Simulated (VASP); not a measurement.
# ReB2 (P6_3/mmc) in VASP: a series of runs, part 2 of 2

VASP 6.6.1.

### 5 Single point, PBEsol

This run uses another cell than the first one, of 8.85 Å³/atom.

The input, INCAR:

```
ALGO = Normal ; EDIFF = 1E-7
ENCUT = 520 ; GGA = PS
ISIF = 2 ; ISMEAR = -1
LASPH = True ; LCHARG = True
LELF = True ; LREAL = False
LVHAR = True ; LWAVE = False
NBANDS = 22 ; NELM = 100
PREC = Accurate ; SIGMA = 0.15
```

The input, KPOINTS:

```
k-points
0
Gamma
  11 11 4
```

The input, POSCAR:

```
ReB2
1.0
    2.8756290999      0.0000000000      0.0000000000
   -1.4378145499      2.4903681786      0.0000000000
    0.0000000000      0.0000000000      7.4151566927
Re B
2 4
Direct
    0.3333333333      0.6666666667      0.2500000000
    0.6666666667      0.3333333333      0.7500000000
    0.3333333333      0.6666666667      0.5480000000
    0.6666666667      0.3333333333      0.0480000000
    0.3333333333      0.6666666667      0.9520000000
    0.6666666667      0.3333333333      0.4520000000
```

On the command line:

```
$ cat potpaw_PBE.64/Re/POTCAR potpaw_PBE.64/B/POTCAR > POTCAR
$ mpirun -np 1 vasp_std > vasp.out
```

Run time: 60 s. Hardware: 1 thread of Intel Xeon Platinum 8259CL at 2.50GHz (Skylake/Cascade Lake), shared host; peak memory 0.21 GiB.

It converged, with:

```yaml
Free_energy: -57.6169 eV
Pressure: 7.8 GPa
Largest_force: 0.006 eV/Å
Band_gap_on_the_k_mesh: zero (bands 13 and 14 overlap by 2.95 eV)
```

Forces on the atoms (eV/Å):
```
Re   0.000  0.000  0.000
Re   0.000  0.000  0.000
B    0.000  0.000  0.006
B    0.000  0.000  0.006
B    0.000  0.000 -0.006
B    0.000  0.000 -0.006
```

Stress tensor (GPa, compression positive):
```
 6.63  0.00  0.00
 0.00  6.63  0.00
 0.00  0.00 10.25
```

Levels at points of the mesh, in eV from the Fermi level:
```
           k point  band 10  band 11  band 12  band 13  band 14  band 15  band 16  band 17
(0.00, 0.00, 0.00)    -2.43    -2.18    -2.18     0.20     0.20     2.45     2.45     4.00
(0.00, 0.00, 0.50)    -2.75    -1.04    -1.04    -1.04    -1.04     3.88     3.88     3.88
```

Caveat: the cell stands under pressure; the PAW data sets were made with another functional, which shifts forces and pressure a little; spin-orbit coupling is left out, which moves the levels of the heavy elements.

### 6 Single point, PBEsol

This run uses another cell than the first one, of 9.08 Å³/atom.

The input, INCAR:

```
SYSTEM = ReB2
ALGO     = Normal         ! electronic algorithm
EDIFF    = 1E-6           ! SCF threshold, eV
ENCUT    = 520            ! plane-wave cutoff, eV
GGA      = PS             ! functional
ISIF     = 2              ! what is computed and relaxed
ISMEAR   = -1             ! smearing method
LASPH    = .True.         ! aspherical terms in the spheres
LCHARG   = .True.         ! write CHGCAR
LELF     = .True.         ! ELF
LREAL    = .False.        ! projectors in reciprocal space
LVHAR    = .True.       
LWAVE    = .False.        ! write WAVECAR
NBANDS   = 22             ! bands
NELM     = 60             ! most SCF steps
PREC     = Accurate       ! precision mode
SIGMA    = 0.15           ! smearing width, eV
```

The input, KPOINTS:

```
k-points
0
Gamma
  11 11 4
  0 0 0
```

POSCAR: that of step 5 with these lines changed.

```diff
@@ -2,5 +2,5 @@
 1.0
-    2.8756290999      0.0000000000      0.0000000000
-   -1.4378145499      2.4903681786      0.0000000000
-    0.0000000000      0.0000000000      7.4151566927
+    2.9000000000      0.0000000000      0.0000000000
+   -1.4500000000      2.5114740000      0.0000000000
+    0.0000000000      0.0000000000      7.4780000000
 Re B
```

Potentials or basis: VASP PAW PBE potentials, release 64 (Re, B).

On the command line:

```
$ cat potpaw_PBE.64/Re/POTCAR potpaw_PBE.64/B/POTCAR > POTCAR
$ mpirun -np 1 vasp_std > vasp.out
```

OUTCAR:

```text
SYSTEM = ReB2
   EDIFF = 1E-6
   ENCUT = 520
   GGA = PS
   ISIF = 2
   ISMEAR = -1
   LASPH = .True.
   LREAL = .False.
   NELM = 60
   PREC = Accurate

 ion  position               nearest neighbor table
   1  0.333  0.667  0.250-   3 2.23   5 2.23   4 2.26   6 2.26   4 2.26   6 2.26   4 2.26   6 2.26

   2  0.667  0.333  0.750-   4 2.23   6 2.23   3 2.26   5 2.26   5 2.26   3 2.26   3 2.26   5 2.26

   3  0.333  0.667  0.548-   6 1.82   6 1.82   6 1.82   1 2.23   2 2.26   2 2.26   2 2.26
   4  0.667  0.333  0.048-   5 1.82   5 1.82   5 1.82   2 2.23   1 2.26   1 2.26   1 2.26
   5  0.333  0.667  0.952-   4 1.82   4 1.82   4 1.82   1 2.23   2 2.26   2 2.26   2 2.26
   6  0.667  0.333  0.452-   3 1.82   3 1.82   3 1.82   2 2.23   1 2.26   1 2.26   1 2.26

  LATTYP: Found a hexagonal cell.
 ALAT       =     2.9000000000
 C/A-ratio  =     2.5786206897

  Lattice vectors:

 A1 = (   2.9000000000,   0.0000000000,   0.0000000000)
 A2 = (  -1.4500000000,   2.5114740000,   0.0000000000)
 A3 = (   0.0000000000,   0.0000000000,   7.4780000000)

Analysis of symmetry for initial positions (statically):
=====================================================================
 Subroutine PRICEL returns:
 Original cell was already a primitive cell.

 Routine SETGRP: Setting up the symmetry group for a
 hexagonal supercell.

 Subroutine GETGRP returns: Found 24 space group operations
 (whereof 12 operations were pure point group operations)
 out of a pool of 24 trial point group operations.

The static configuration has the point symmetry D_3d.
 The point group associated with its full space group is D_6h.

Analysis of symmetry for dynamics (positions and initial velocities):
=====================================================================
 Subroutine PRICEL returns:
 Original cell was already a primitive cell.

 Routine SETGRP: Setting up the symmetry group for a
 hexagonal supercell.

 Subroutine GETGRP returns: Found 24 space group operations
 (whereof 12 operations were pure point group operations)
 out of a pool of 24 trial point group operations.

The dynamic configuration has the point symmetry D_3d.
 The point group associated with its full space group is D_6h.
[... 132 lines left out ...]
   GGA     = PS    functional components
   LHFCALC =     F    Hartree Fock is set to
   AEXX    =    0.0000 exact exchange contribution
   IVDW    =     0    specifies the selected vdW correction
   LEPSILON=     F    determine dielectric tensor
   LRPA    =     F    only Hartree local field effects (RPA)
 non-spin polarized calculation
  energy-cutoff  :      520.00
  volume of cell :       54.46
 maximum number of plane-waves:      1504
 NGX is ok and might be reduce to    24
   NGX = 11   NGY = 11   NGZ = 27

 number of electron      25.9999999 magnetization

 Free energy of the ion-electron system (eV)
  ---------------------------------------------------
  ext. energy  EPLUGINS =         0.00000000
  ---------------------------------------------------
  free energy    TOTEN  =       -57.64283134 eV

  energy without entropy =      -57.54578409  energy(sigma->0) =      -57.59430772

 E-fermi :   7.9325     XC(G=0): -13.2126

 val. band max:        7.9032774534   @ k =   0.3636   0.0909   0.2500
 cond. band min:       7.9689867942   @ k =   0.4545   0.0909   0.2500
 fundamental gap:      0.0657093408
 Fermi energy:         7.9324756920

 k-point     1 :       0.0000    0.0000    0.0000
  band No.  band energies     occupation
      1      -6.2593      2.00000
      2      -4.0539      2.00000
      3      -2.0586      2.00000
      4       0.9635      2.00000
      5       4.2959      2.00000
      6       4.4535      2.00000
[... 589 lines left out ...]
     21      15.4769      0.00000
     22      16.9115      0.00000

 [... further k-points ...]

------------------------ aborting loop because EDIFF is reached ----------------------------------------

  FORCE on cell =-STRESS in cart. coord.  units (eV):
  Direction    XX          YY          ZZ          XY          YZ          ZX
  --------------------------------------------------------------------------------------
  -------------------------------------------------------------------------------------
  Total       -0.6336233     -0.6336234     -0.5225891      0.0000000      0.0000000     -0.0000000
  in kB      -18.6392981    -18.6393030    -15.3730058      0.0000000      0.0000000     -0.0000000
  external PRESSURE =     -17.5505357 kB  Pullay stress =       0.0000000 kB

 VOLUME and BASIS-vectors are now :
 -----------------------------------------------------------------------------
  energy-cutoff  :      520.00
  volume of cell :       54.46
      direct lattice vectors                 reciprocal lattice vectors
     2.900000000  0.000000000  0.000000000     0.344827586  0.199086274  0.000000000
    -1.450000000  2.511474000  0.000000000     0.000000000  0.398172547  0.000000000
     0.000000000  0.000000000  7.478000000     0.000000000  0.000000000  0.133725595

 POSITION                                       TOTAL-FORCE (eV/Angst)
 -----------------------------------------------------------------------------------
     -0.00000      1.67432      1.86950        -0.000000      0.000000      0.000000
      1.45000      0.83716      5.60850        -0.000000     -0.000000      0.000000
     -0.00000      1.67432      4.09794         0.000000     -0.000000      0.010215
      1.45000      0.83716      0.35894         0.000000      0.000000      0.010215
     -0.00000      1.67432      7.11906        -0.000000     -0.000000     -0.010215
      1.45000      0.83716      3.38006         0.000000      0.000000     -0.010215
 -----------------------------------------------------------------------------------
    total drift:                               -0.000000      0.000000     -0.000000

  FREE ENERGIE OF THE ION-ELECTRON SYSTEM (eV)
  ---------------------------------------------------
  free  energy   TOTEN  =       -57.6428313376 eV

  energy  without entropy=      -57.5457840937  energy(sigma->0) =      -57.59430772
```

OSZICAR:

```text
N       E                     dE             d eps       ncg     rms          rms(c)
DAV:   1     0.586764229703E+02    0.58676E+02   -0.12413E+04  4208   0.135E+03
DAV:   2    -0.601429016483E+02   -0.11882E+03   -0.11148E+03  3876   0.343E+02
DAV:   3    -0.641902816246E+02   -0.40474E+01   -0.40013E+01  3828   0.640E+01
DAV:   4    -0.642353297623E+02   -0.45048E-01   -0.44919E-01  3712   0.536E+00
DAV:   5    -0.642362952926E+02   -0.96553E-03   -0.96451E-03  3672   0.138E+00    0.664E+01
DAV:   6    -0.580077389604E+02    0.62286E+01   -0.25168E+01  4034   0.911E+01    0.104E+01
DAV:   7    -0.577415644043E+02    0.26617E+00   -0.21338E+00  4000   0.234E+01    0.129E+01
DAV:   8    -0.576463374097E+02    0.95227E-01   -0.14258E-01  3992   0.550E+00    0.113E+00
DAV:   9    -0.576428723004E+02    0.34651E-02   -0.80290E-03  3300   0.640E-01    0.454E-01
DAV:  10    -0.576428473365E+02    0.24964E-04   -0.61342E-04  3784   0.264E-01    0.787E-02
DAV:  11    -0.576428328940E+02    0.14442E-04   -0.57289E-05  3912   0.152E-01    0.458E-02
DAV:  12    -0.576428311693E+02    0.17247E-05   -0.31731E-06  2108   0.297E-02    0.157E-02
DAV:  13    -0.576428313376E+02   -0.16825E-06   -0.10265E-06  1820   0.221E-02
   1 F= -.57642831E+02 E0= -.57594308E+02  d E =-.970472E-01
```

stdout:

```text
POSCAR found type information on POSCAR ReB
 POSCAR found :  2 types and       6 ions
 scaLAPACK will be used
 -----------------------------------------------------------------------------
|                                                                             |
|                                                                             |
|     You enforced a specific xc type in the INCAR file but a different       |
|     I HOPE YOU KNOW WHAT YOU ARE DOING!                                     |
|                                                                             |
 -----------------------------------------------------------------------------

 LDA part: xc-table for (Slater+PW92), standard interpolation
 POSCAR, INCAR and KPOINTS ok, starting setup
 FFT: planning ... GRIDC
 FFT: planning ... GRID_SOFT
 FFT: planning ... GRID
 WAVECAR not read
 entering main loop
```

Run time: 76 s. Hardware: 1 thread of Intel Xeon Platinum 8259CL at 2.50GHz (Skylake/Cascade Lake), shared host; peak memory 0.21 GiB.

Results:

```
Free energy            : -57.6428 eV
Pressure               : -1.8 GPa
Largest force          : 0.010 eV/Å
Band gap on the k mesh : zero (bands 13 and 14 overlap by 2.85 eV)
```

Forces on the atoms (eV/Å):
```
Re   0.000  0.000  0.000
Re   0.000  0.000  0.000
B    0.000  0.000  0.010
B    0.000  0.000  0.010
B    0.000  0.000 -0.010
B    0.000  0.000 -0.010
```

Stress tensor (GPa, compression positive):
```
-1.86  0.00  0.00
 0.00 -1.86  0.00
 0.00  0.00 -1.54
```

Caveat: the PAW data sets were made with another functional, which shifts forces and pressure a little; spin-orbit coupling is left out, which moves the levels of the heavy elements.

### 7 Overview

```tsv
cell	gap on the mesh (eV)	pressure (GPa)	largest force (eV/Å)
a = 2.800, b = 2.800, c = 7.220 Å, angles 90.0, 90.0, 120.0°, 6 atoms	none	45.4	0.03
a = 2.826, b = 2.826, c = 7.286 Å, angles 90.0, 90.0, 120.0°, 6 atoms	none	31.2	0.01
a = 2.851, b = 2.851, c = 7.351 Å, angles 90.0, 90.0, 120.0°, 6 atoms	none	18.8	-
a = 2.876, b = 2.876, c = 7.415 Å, angles 90.0, 90.0, 120.0°, 6 atoms	none	7.8	0.01
a = 2.900, b = 2.900, c = 7.478 Å, angles 90.0, 90.0, 120.0°, 6 atoms	none	-1.8	0.01
```

Alike in all rows: task single point; level PBEsol; potentials or basis VASP PAW PBE potentials, release 64 (Re, B); no spin polarisation; k mesh 11 × 11 × 4; cutoff (eV) 520; smearing fermi-dirac 0.15 eV.

Caveats: the PAW data sets were made with another functional, which shifts forces and pressure a little; spin-orbit coupling is left out, which moves the levels of the heavy elements; the stress differs along the axes, from 40 to 56 GPa (at least some runs); the stress differs along the axes, from 27 to 39 GPa (at least some runs); the stress differs along the axes, from 16 to 24 GPa (at least some runs); the cell stands under pressure (at least some runs).

Total energies depend on the potentials used, so only differences within one code and one set of settings carry meaning.

The gap in the log of VASP goes by the Fermi energy; the results here count the filled bands.